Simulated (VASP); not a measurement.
## From an unnamed-code input to VASP: WSeS (strained database structure)

Unnamed-code input

```yaml
crystal:
  lattice:
    - [3.2940739019, 0.0, 0.0]
    - [-1.647036951, 2.852751681, 0.0]
    - [0.0, 0.0, 13.0709850946]
  atoms:
    - { symbol: W, position: [0.0, 0.0, 0.0509440621] }
    - { symbol: W, position: [0.3333333333, 0.6666666667, 0.5509239424] }
    - { symbol: Se, position: [0.0, 0.0, 0.678670452] }
    - { symbol: Se, position: [0.0, 0.0, 0.4231773863] }
    - { symbol: S, position: [0.3333333333, 0.6666666667, -0.0657463548] }
    - { symbol: S, position: [0.3333333333, 0.6666666667, 0.1676345022] }
kpoints:
  mp_grid: { grid: [12, 12, 2] }
  band_path:
    path:
      - [0.0, 0.0, 0.0]
      - [0.5, 0.0, 0.0]
      - [0.3333333333, 0.3333333333, 0.0]
      - [0.0, 0.0, 0.5]
      - [0.5, 0.0, 0.5]
      - [0.3333333333, 0.3333333333, 0.5]
    npoints: 1
hamiltonian:
  xc: pbe
scf:
  occupations: { method: fermi_dirac, width: 0.02 }
  n_extra_bands: 5
output:
  forces: true
  stress: true
  eigenvalues: true
  write_density: true
  write_potential: true
  elf: true
  volumetric_format: npy
```

Translate this input to VASP.



INCAR

```
LREAL = .FALSE.
NBANDS = 35
PREC = Accurate
LELF = .TRUE.
LCHARG = .TRUE.
IBRION = -1
LASPH = .TRUE.
ISMEAR = -1
NSW = 0
GGA = PE
SIGMA = 0.02
LWAVE = .FALSE.
EDIFF = 1E-7
ENCUT = 520
ISIF = 2
NELM = 120
```

KPOINTS

```
KPOINTS created by Atomic Simulation Environment
0
Gamma
12 12 2
0 0 0
```

KPOINTS_OPT

```
special points
6
Reciprocal
0.0000000000 0.0000000000 0.0000000000 1
0.5000000000 0.0000000000 0.0000000000 1
0.3333333333 0.3333333333 0.0000000000 1
0.0000000000 0.0000000000 0.5000000000 1
0.5000000000 0.0000000000 0.5000000000 1
0.3333333333 0.3333333333 0.5000000000 1
```

POSCAR

```
W  Se S
 1.0000000000000000
     3.2940739019065073    0.0000000000288675    0.0000000000000000
    -1.6470369509782536    2.8527516809799307    0.0000000000000000
     0.0000000000000000    0.0000000000000000   13.0709850945999992
 W   Se  S
   2   2   2
Cartesian
  0.0000000000000001 -0.0000000000000001  0.6658890759587518
 -0.0000000000166664  1.9018344539962428  7.2011186395920355
  0.0000000000000001 -0.0000000000000001  8.8708913619667324
  0.0000000000000001 -0.0000000000000001  5.5313453086657365
 -0.0000000000166664  1.9018344539962428 -0.8593696239662292
 -0.0000000000166666  1.9018344539962428  2.1911480791303597
```

VASP ran with the recommended PBE PAW datasets (52 valence electrons in the cell). Other inputs would serve too.

```
                             unnamed       VASP
gap between bands v and c    0.48 eV    0.50 eV
         least direct gap    0.62 eV    0.66 eV
                 pressure   -0.4 GPa   -0.3 GPa
            largest force  0.27 eV/Å  0.31 eV/Å
```

The two codes use different PAW datasets and cutoffs. VASP's cell holds 52 valence electrons and the unnamed code's 72. The unnamed code's stress includes a Pulay correction; VASP's doesn't.

Cost: the PBE single point behind this (6 atoms in its input) took 2.6 min (wall time) on one MPI rank of Intel Xeon Platinum 8488C. Command: `mpirun -np 1 vasp_std`. The host was shared with other jobs.
